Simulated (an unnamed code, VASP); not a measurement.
# TiO2 (amorphous TiO2): VASP beside the unnamed code

One calculation is typed for both programs; each brings its own data sets. How far apart do they land? Of the first pair: The structure shown is the start of the unnamed-code relaxation below; VASP solves that cell, so the two are compared at the walk's first step.

Program: the unnamed code. Level of theory: plane waves, with VASP 6.6.1 beside it; PBE. Results are calculated unless marked as measured.

## 1. The structure

The cell holds 84 atoms: 28 Ti and 56 O. Cell: a = 10.489 Å, b = 10.489 Å, c = 10.489 Å, α = 90.0°, β = 90.0°, γ = 90.0°. As first built, before any earlier steps moved the atoms or strained the cell (in the runner's words): 84 atoms (28 Ti, 56 O) placed at random at 3.55 g/cm^3, melted at 5000 K for 10 ps at fixed volume with the Morse and Coulomb pair potential with partial charges (Pedone, Malavasi, Menziani, Cormack and Segre, J. Phys. Chem. B 110, 11780 (2006)). Quenched from 5000 K to 300 K at 10 K/ps and fixed volume, held 10 ps at zero pressure.

## 2. The unnamed code: relaxation, PBE

The unnamed code runs on its PAW soft_1 files.

The two programs are compared at the cell with which this relaxation starts, whose forces are those of its first step.

input.yaml

```yaml
crystal:
  lattice:
    - [10.48863, 0.0, 0.0]
    - [0.0, 10.48863, 0.0]
    - [0.0, 0.0, 10.48863]
  atoms:
    - { symbol: Ti, position: [0.16893, 0.12061, 0.19036] }
    - { symbol: Ti, position: [0.96568, 0.1739, 0.43979] }
    - { symbol: Ti, position: [0.88804, 0.96314, 0.68497] }
    - { symbol: Ti, position: [0.5348, 0.54088, 0.04175] }
    - { symbol: Ti, position: [0.69272, 0.32262, 0.51052] }
    - { symbol: Ti, position: [0.80859, 0.76267, 0.93415] }
    - { symbol: Ti, position: [0.3702, 0.37464, 0.24815] }
    - { symbol: Ti, position: [0.93987, 0.35586, 0.74778] }
    - { symbol: Ti, position: [0.18962, 0.13913, 0.74043] }
    - { symbol: Ti, position: [0.40434, 0.25693, 0.95794] }
    - { symbol: Ti, position: [0.15473, 0.82859, 0.53044] }
    - { symbol: Ti, position: [0.41091, 0.864, 0.74424] }
    - { symbol: Ti, position: [0.99876, 0.52873, 0.08819] }
    - { symbol: Ti, position: [0.24015, 0.64176, 0.93071] }
    - { symbol: Ti, position: [0.61619, 0.13237, 0.74875] }
    - { symbol: Ti, position: [0.13556, 0.4602, 0.45514] }
    - { symbol: Ti, position: [0.9717, 0.7852, 0.25958] }
    - { symbol: Ti, position: [0.05396, 0.94366, 0.97295] }
    - { symbol: Ti, position: [0.91328, 0.6481, 0.62084] }
    - { symbol: Ti, position: [0.89901, 0.23521, 0.05624] }
    - { symbol: Ti, position: [0.38253, 0.11586, 0.45296] }
    - { symbol: Ti, position: [0.66352, 0.99474, 0.12022] }
    - { symbol: Ti, position: [0.36943, 0.91328, 0.06893] }
    - { symbol: Ti, position: [0.6357, 0.61351, 0.70543] }
    - { symbol: Ti, position: [0.39632, 0.69996, 0.3366] }
    - { symbol: Ti, position: [0.36189, 0.48281, 0.70116] }
    - { symbol: Ti, position: [0.68895, 0.60458, 0.33954] }
    - { symbol: Ti, position: [0.6442, 0.89854, 0.43962] }
    - { symbol: O, position: [0.09299, 0.27666, 0.74961] }
    - { symbol: O, position: [0.69163, 0.44527, 0.38852] }
    - { symbol: O, position: [0.26443, 0.88332, 0.64917] }
    - { symbol: O, position: [0.68678, 0.95753, 0.2791] }
    - { symbol: O, position: [0.28035, 0.15388, 0.59086] }
    - { symbol: O, position: [0.77956, 0.08865, 0.74594] }
    - { symbol: O, position: [0.88308, 0.31085, 0.90429] }
    - { symbol: O, position: [0.29871, 0.61815, 0.77672] }
    - { symbol: O, position: [0.38301, 0.8131, 0.20823] }
    - { symbol: O, position: [0.49512, 0.02095, 0.099] }
    - { symbol: O, position: [0.26298, 0.0718, 0.33374] }
    - { symbol: O, position: [0.76773, 0.12354, 0.08318] }
    - { symbol: O, position: [0.20653, 0.4067, 0.30892] }
    - { symbol: O, position: [0.08859, 0.02074, 0.80746] }
    - { symbol: O, position: [0.02114, 0.14716, 0.2792] }
    - { symbol: O, position: [0.30649, 0.14761, 0.86426] }
    - { symbol: O, position: [0.97977, 0.52625, 0.73579] }
    - { symbol: O, position: [0.27554, 0.73189, 0.44551] }
    - { symbol: O, position: [0.99879, 0.79909, 0.6225] }
    - { symbol: O, position: [0.39894, 0.86015, 0.90999] }
    - { symbol: O, position: [0.21645, 0.98661, 0.0837] }
    - { symbol: O, position: [0.38211, 0.61826, 0.02694] }
    - { symbol: O, position: [0.03114, 0.12104, 0.03886] }
    - { symbol: O, position: [0.15, 0.78931, 0.95107] }
    - { symbol: O, position: [0.76144, 0.90504, 0.56402] }
    - { symbol: O, position: [0.48262, 0.38568, 0.10425] }
    - { symbol: O, position: [0.82576, 0.71403, 0.31153] }
    - { symbol: O, position: [0.94603, 0.37716, 0.12835] }
    - { symbol: O, position: [0.49127, 0.99186, 0.45785] }
    - { symbol: O, position: [0.05517, 0.85903, 0.38728] }
    - { symbol: O, position: [0.98274, 0.06549, 0.57285] }
    - { symbol: O, position: [0.59407, 0.22681, 0.61252] }
    - { symbol: O, position: [0.90179, 0.89264, 0.86997] }
    - { symbol: O, position: [0.51484, 0.99581, 0.72681] }
    - { symbol: O, position: [0.26874, 0.45742, 0.56815] }
    - { symbol: O, position: [0.55429, 0.20421, 0.88881] }
    - { symbol: O, position: [0.56883, 0.73384, 0.39806] }
    - { symbol: O, position: [0.02507, 0.5874, 0.49816] }
    - { symbol: O, position: [0.60799, 0.5726, 0.88981] }
    - { symbol: O, position: [0.41231, 0.53539, 0.3062] }
    - { symbol: O, position: [0.95958, 0.87254, 0.11438] }
    - { symbol: O, position: [0.81098, 0.35512, 0.63888] }
    - { symbol: O, position: [0.28206, 0.23788, 0.12732] }
    - { symbol: O, position: [0.52872, 0.49168, 0.64677] }
    - { symbol: O, position: [0.51512, 0.73898, 0.68125] }
    - { symbol: O, position: [0.37199, 0.39277, 0.84768] }
    - { symbol: O, position: [0.69257, 0.85146, 0.02502] }
    - { symbol: O, position: [0.0475, 0.64519, 0.20198] }
    - { symbol: O, position: [0.13414, 0.52022, 0.98409] }
    - { symbol: O, position: [0.79767, 0.2105, 0.43603] }
    - { symbol: O, position: [0.88382, 0.62721, 0.00712] }
    - { symbol: O, position: [0.63484, 0.59786, 0.1693] }
    - { symbol: O, position: [0.76171, 0.60825, 0.56553] }
    - { symbol: O, position: [0.43403, 0.26174, 0.36613] }
    - { symbol: O, position: [0.77473, 0.71039, 0.77393] }
    - { symbol: O, position: [0.03934, 0.31513, 0.48116] }
kpoints:
  mp_grid: { grid: [1, 1, 1] }
hamiltonian:
  xc: pbe
  pseudopotentials: { kind: paw, paw: { folder: soft_1 } }
scf:
  occupations: { method: fixed }
output:
  forces: true
relax:
  f_tol: 0.05
  max_steps: 150
  cell: {}
```

The run is started by

```bash
$ dft run input.yaml --threads 4 --pin off --max-ram 8192MiB --backend cpu --events-out ev --progress --plain --runs-dir out
```

Numbers of over 12 decimals in the logs are rounded to 6 here.

The log of the run:

```text
Engine: dft, aarch64-unknown-linux-gnu
Pseudopotentials: kind: paw
Pseudopotential: Ti, paw, valence charge 12, recommended cutoff 420 eV (normal), soft_1/Ti.paw
Pseudopotential: O, paw, valence charge 6, recommended cutoff 420 eV (normal), soft_1/O.paw
Functional definition: PBE
  parameter kappa = 0.804
  parameter beta = 0.066725
  exchange = pbe_x(kappa = kappa, mu = beta*pi^2/3)
  correlation = pbe_c(beta = beta)
Crystal: 84 atoms, lattice volume = 1153.868 Å³
Basis set: ecut = 420 eV, 22647 PW (Γ), exchange–correlation on 144×144×144 points (8 copies of the dense FFT grid, shifted against one another)
Bands: 420, of which v1, the nominal top of the filled ones, is band 336 counted from 1 (335 counted from 0)
Symmetry: 1 space group operations
Space group: P1 (ITA 1), of the structure as read, at distance tolerance 1.0e-4 Å
k-points: 1
Non-local potential: Ti, projectors of the file, l = 0: 3, l = 1: 2, l = 2: 3, l = 3: 1
Non-local potential: O, projectors of the file, l = 0: 2, l = 1: 2, l = 2: 1
PAW form: soft (Blöchl's): semilocal exchange-correlation on the pseudo side does not see the compensation charge
PAW one-centre angular grid: Ti, 590 points (default); XC on 64 Gauss nodes
PAW one-centre angular grid: O, 110 points (default); XC on 64 Gauss nodes
Initial density: superposition of atomic densities (chi_scale 0.1, normalization cell, long waves kept (reshape's long-wave potential 0.09 eV rms))
Initial wavefunctions: pseudopotential atomic-orbital guess
Functional: x = pbe(κ = 0.804, μ = 0.219515), c = pbe(β = 0.066725)
SCF iter   1: F=—  HF=-101884.294345 eV  |F-HF|=—  |Δ(HF+E_count)|=         —  Δρ=6.38e-2  dr2=5.82e1  ethr=3.10e-3  ⟨swp⟩=3.0  Hψ=1144  notcnv=0  defer=74
preconditioner: auto → Resta (q_TF=auto, 2.493 Å⁻¹)  ε∞=6.5  [insulator: Δε(μ)=2.824 eV  Ē_g=9.852 eV  n_scr=304 (ndim 8)  ℏωp=23.1 eV  f_vac=0.030  ε∞_Penn≈6.5]
SCF iter   2: F=—  HF=-101873.095101 eV  |F-HF|=—  |Δ(HF+E_count)|=    1.12e1  Δρ=3.47e-2  dr2=1.74e1  ethr=3.10e-3  ⟨swp⟩=3.0  Hψ=679  notcnv=0  defer=80
SCF iter   3: F=—  HF=-101871.383655 eV  |F-HF|=—  |Δ(HF+E_count)|=    1.71e0  Δρ=2.83e-2  dr2=1.11e1  ethr=2.59e-3  ⟨swp⟩=4.0  Hψ=1107  notcnv=0  defer=78
SCF iter   4: F=—  HF=-101869.714658 eV  |F-HF|=—  |Δ(HF+E_count)|=    1.67e0  Δρ=8.40e-3  dr2=7.83e-1  ethr=1.65e-3  ⟨swp⟩=3.0  Hψ=561  notcnv=0  defer=81
SCF iter   5: F=—  HF=-101869.935561 eV  |F-HF|=—  |Δ(HF+E_count)|=   2.21e-1  Δρ=4.49e-3  dr2=3.06e-1  ethr=1.17e-4  ⟨swp⟩=3.0  Hψ=753  notcnv=0  defer=81
SCF iter   6: F=—  HF=-101869.981560 eV  |F-HF|=—  |Δ(HF+E_count)|=   4.60e-2  Δρ=2.00e-3  dr2=6.23e-2  ethr=4.55e-5  ⟨swp⟩=3.0  Hψ=553  notcnv=0  defer=82
SCF iter   7: F=—  HF=-101870.028167 eV  |F-HF|=—  |Δ(HF+E_count)|=   4.66e-2  Δρ=1.59e-3  dr2=3.32e-2  ethr=9.26e-6  ⟨swp⟩=3.0  Hψ=679  notcnv=0  defer=82
SCF iter   8: F=—  HF=-101870.034265 eV  |F-HF|=—  |Δ(HF+E_count)|=   6.10e-3  Δρ=5.20e-4  dr2=3.81e-3  ethr=4.94e-6  ⟨swp⟩=3.0  Hψ=650  notcnv=0  defer=82
SCF iter   9: F=—  HF=-101870.036626 eV  |F-HF|=—  |Δ(HF+E_count)|=   2.36e-3  Δρ=3.51e-4  dr2=1.66e-3  ethr=5.66e-7  ⟨swp⟩=2.0  Hψ=650  notcnv=0  defer=82
SCF iter  10: F=—  HF=-101870.037013 eV  |F-HF|=—  |Δ(HF+E_count)|=   3.87e-4  Δρ=1.58e-4  dr2=3.81e-4  ethr=2.47e-7  ⟨swp⟩=2.0  Hψ=648  notcnv=0  defer=82
SCF iter  11: F=—  HF=-101870.037166 eV  |F-HF|=—  |Δ(HF+E_count)|=   1.53e-4  Δρ=9.25e-5  dr2=1.36e-4  ethr=5.66e-8  ⟨swp⟩=2.0  Hψ=646  notcnv=0  defer=80
SCF iter  12: F=—  HF=-101870.037283 eV  |F-HF|=—  |Δ(HF+E_count)|=   1.18e-4  Δρ=5.67e-5  dr2=4.55e-5  ethr=2.03e-8  ⟨swp⟩=2.0  Hψ=646  notcnv=0  defer=79
SCF iter  13: F=—  HF=-101870.039169 eV  |F-HF|=—  |Δ(HF+E_count)|=   1.89e-3  Δρ=2.24e-5  dr2=6.37e-6  ethr=6.77e-9  ⟨swp⟩=2.0  Hψ=743  notcnv=0  defer=79
SCF iter  14: F=—  HF=-101870.039175 eV  |F-HF|=—  |Δ(HF+E_count)|=   5.72e-6  Δρ=1.27e-5  dr2=2.32e-6  ethr=9.48e-10  ⟨swp⟩=2.0  Hψ=510  notcnv=0  defer=79
SCF iter  15: F=—  HF=-101870.039175 eV  |F-HF|=—  |Δ(HF+E_count)|=   4.77e-7  Δρ=9.97e-6  dr2=1.36e-6  ethr=3.45e-10  ⟨swp⟩=2.0  Hψ=675  notcnv=0  defer=79
SCF iter  16: F=—  HF=-101870.039175 eV  |F-HF|=—  |Δ(HF+E_count)|=   1.34e-7  Δρ=4.78e-6  dr2=3.60e-7  ethr=2.02e-10  ⟨swp⟩=2.0  Hψ=546  notcnv=0  defer=79
SCF iter  17: F=-101870.039176 eV  HF=-101870.039176 eV  |F-HF|=1.28e-8  |Δ(HF+E_count)|=   5.56e-8  Δρ=2.27e-6  dr2=9.07e-8  ethr=1.49e-11  ⟨swp⟩=2.0  Hψ=1270  notcnv=0
SCF 1 converged in 17 iterations: F = -101870.039176 eV  dr2 = 9.07e-8
  greatest PAW one-centre occupation: 0.999 electrons in one spin orbital (limit 2), on the Ti atom at site 17 (counted from 0), in its partial waves of l = 0
relax step   1: F+E_penalty+E_count = -101870.03917552 eV  Δ(F+E_penalty+E_count) = +0.000e0 eV  max|allowed force component| = 3.383e0 eV/Å  Δτ_max = 0.0000 Å  P = +6.518 GPa  Ω = 1153.868 Å³  (17 SCF iters, dr2 threshold 1.00e-7 eV, accepted)
[...]
atom  61  O      0.00562236     0.00003913    -0.00271244
  atom  62  O      0.02395522     0.03192680    -0.00492349
  atom  63  O      0.00045323    -0.00323051     0.00289534
  atom  64  O      0.00883435    -0.00124638    -0.00466429
  atom  65  O     -0.00143637    -0.00084781    -0.00237878
  atom  66  O     -0.00956901     0.00394022     0.00300026
  atom  67  O     -0.00079643     0.00460514    -0.00489806
  atom  68  O     -0.00243655    -0.01041303    -0.00471315
  atom  69  O      0.00149436    -0.01273156     0.01367955
  atom  70  O      0.01301761     0.00474048     0.01015722
  atom  71  O      0.00007361    -0.00850977     0.00452765
  atom  72  O     -0.00387970    -0.00199990    -0.00281101
  atom  73  O      0.00010735    -0.00172926     0.00286663
  atom  74  O     -0.00227387     0.00254701    -0.00271029
  atom  75  O     -0.00217061     0.00808628     0.00150958
  atom  76  O     -0.00382211    -0.01015636    -0.00374187
  atom  77  O     -0.01375764    -0.00442190     0.01096033
  atom  78  O      0.00555255     0.00263675     0.00033914
  atom  79  O      0.01130112    -0.01430360     0.01337979
  atom  80  O      0.00265405    -0.00238650     0.00972977
  atom  81  O      0.00862498     0.00235009     0.00540982
  atom  82  O      0.00472884     0.00909723     0.00063220
  atom  83  O     -0.00081093     0.00956596    -0.00058231
  atom  84  O     -0.00067567    -0.00523291    -0.00149568
  max |Σ_I F_I| component: 6.85e-6 eV/Å
--- Stress (GPa, compression-positive) ---
       -0.009661      -0.002993      -0.005834
       -0.002993       0.031663       0.007777
       -0.005834       0.007777      -0.002512
  P = ⅓ Tr σ = 0.0065 GPa (0.065 kbar)
--- Relaxed structure (22 steps of the walk, 20 accepted, 2 SCFs on fresh bases) ---
  F+E_penalty+E_count = -101876.77776461 eV   max|allowed force component| = 3.193e-2 eV/Å   (the final SCF, on the basis selected at the relaxed cell)
  cell:  # Å, volume = 1142.1329 Å³
    - [10.298545, -0.085055, -0.330032]
    - [-0.085055, 11.038789, 0.261383]
    - [-0.330032, 0.261383, 10.063882]
  atoms:
    - { symbol: Ti, position: [0.190991, 0.131426, 0.171460] }
    - { symbol: Ti, position: [0.952987, 0.190617, 0.413730] }
    - { symbol: Ti, position: [0.905287, 0.982384, 0.682657] }
    - { symbol: Ti, position: [0.530365, 0.564902, 0.048513] }
    - { symbol: Ti, position: [0.665488, 0.303145, 0.466141] }
    - { symbol: Ti, position: [0.838329, 0.770840, 0.968795] }
    - { symbol: Ti, position: [0.371210, 0.370621, 0.238615] }
    - { symbol: Ti, position: [0.901009, 0.340400, 0.751829] }
    - { symbol: Ti, position: [0.172312, 0.151099, 0.721450] }
    - { symbol: Ti, position: [0.399077, 0.301829, 0.928934] }
    - { symbol: Ti, position: [0.157804, 0.760810, 0.561321] }
    - { symbol: Ti, position: [0.435996, 0.902691, 0.712713] }
    - { symbol: Ti, position: [1.018645, 0.509996, 0.113810] }
    - { symbol: Ti, position: [0.233315, 0.655613, 0.919228] }
    - { symbol: Ti, position: [0.633993, 0.170549, 0.746056] }
    - { symbol: Ti, position: [0.123708, 0.465132, 0.437656] }
    - { symbol: Ti, position: [0.994754, 0.742717, 0.261563] }
    - { symbol: Ti, position: [0.063382, 0.948606, 0.968555] }
    - { symbol: Ti, position: [0.917828, 0.636696, 0.655497] }
    - { symbol: Ti, position: [0.898865, 0.209097, 0.068914] }
    - { symbol: Ti, position: [0.405013, 0.131668, 0.465387] }
    - { symbol: Ti, position: [0.664089, 0.970928, 0.132864] }
    - { symbol: Ti, position: [0.354834, 0.872641, 0.059568] }
    - { symbol: Ti, position: [0.634986, 0.642116, 0.718509] }
    - { symbol: Ti, position: [0.392178, 0.676237, 0.348629] }
    - { symbol: Ti, position: [0.337318, 0.521351, 0.665596] }
    - { symbol: Ti, position: [0.696421, 0.616347, 0.355484] }
    - { symbol: Ti, position: [0.630690, 0.883576, 0.472436] }
    - { symbol: O, position: [0.055027, 0.270638, 0.727487] }
    - { symbol: O, position: [0.690798, 0.453089, 0.389986] }
    - { symbol: O, position: [0.278465, 0.872928, 0.612084] }
    - { symbol: O, position: [0.682280, 0.936462, 0.310903] }
    - { symbol: O, position: [0.283916, 0.141905, 0.580344] }
    - { symbol: O, position: [0.800867, 0.094318, 0.735823] }
    - { symbol: O, position: [0.842182, 0.276990, 0.906670] }
    - { symbol: O, position: [0.240349, 0.647589, 0.736296] }
    - { symbol: O, position: [0.340217, 0.791364, 0.225979] }
    - { symbol: O, position: [0.489748, -0.023058, 0.098317] }
    - { symbol: O, position: [0.293925, 0.097124, 0.316798] }
    - { symbol: O, position: [0.758613, 0.110546, 0.102797] }
    - { symbol: O, position: [0.212264, 0.390983, 0.298440] }
    - { symbol: O, position: [0.096177, 0.010046, 0.789545] }
    - { symbol: O, position: [0.029083, 0.156715, 0.260163] }
    - { symbol: O, position: [0.291062, 0.184432, 0.851709] }
    - { symbol: O, position: [0.938353, 0.498971, 0.767974] }
    - { symbol: O, position: [0.285571, 0.644314, 0.484817] }
    - { symbol: O, position: [1.010655, 0.787648, 0.656990] }
    - { symbol: O, position: [0.390101, 0.866698, 0.875786] }
    - { symbol: O, position: [0.227026, 0.989705, 0.078745] }
    - { symbol: O, position: [0.389607, 0.669423, 0.017324] }
    - { symbol: O, position: [0.032174, 0.112028, 0.019916] }
    - { symbol: O, position: [0.165010, 0.795837, 0.963189] }
[...]
- { symbol: O, position: [0.146757, 0.528492, 0.997999] }
    - { symbol: O, position: [0.774134, 0.203510, 0.390841] }
    - { symbol: O, position: [0.906941, 0.631950, 0.068392] }
    - { symbol: O, position: [0.646090, 0.615871, 0.177653] }
    - { symbol: O, position: [0.752008, 0.622402, 0.575008] }
    - { symbol: O, position: [0.475736, 0.277305, 0.357757] }
    - { symbol: O, position: [0.804269, 0.697975, 0.806838] }
    - { symbol: O, position: [0.00228524, 0.345937, 0.451924] }
```

Wall time 6.1 min (4 threads of Arm Neoverse V1, shared host); peak memory 1.5 GiB.

The column dr2 measures how far the density is from self-consistency, as an energy; F and HF (Harris–Foulkes) agree once it is small.

(Continued in part 2 of 2.)

[Lines on the potential files, build, host, timing and source positions are cut from VASP's logs without a mark.]

[Logs are printed without paths, hosts, clocks, repeated set-up lines and the standing remarks that a program may print on its own settings, such as how far it seeks lower states.]

[Hosts, paths, dates, database ids (printed as entryN), source tags and the programs' standing remarks are cut or masked in the printed files.]

[VASP runs that did not converge can be left out without a line of their own.]
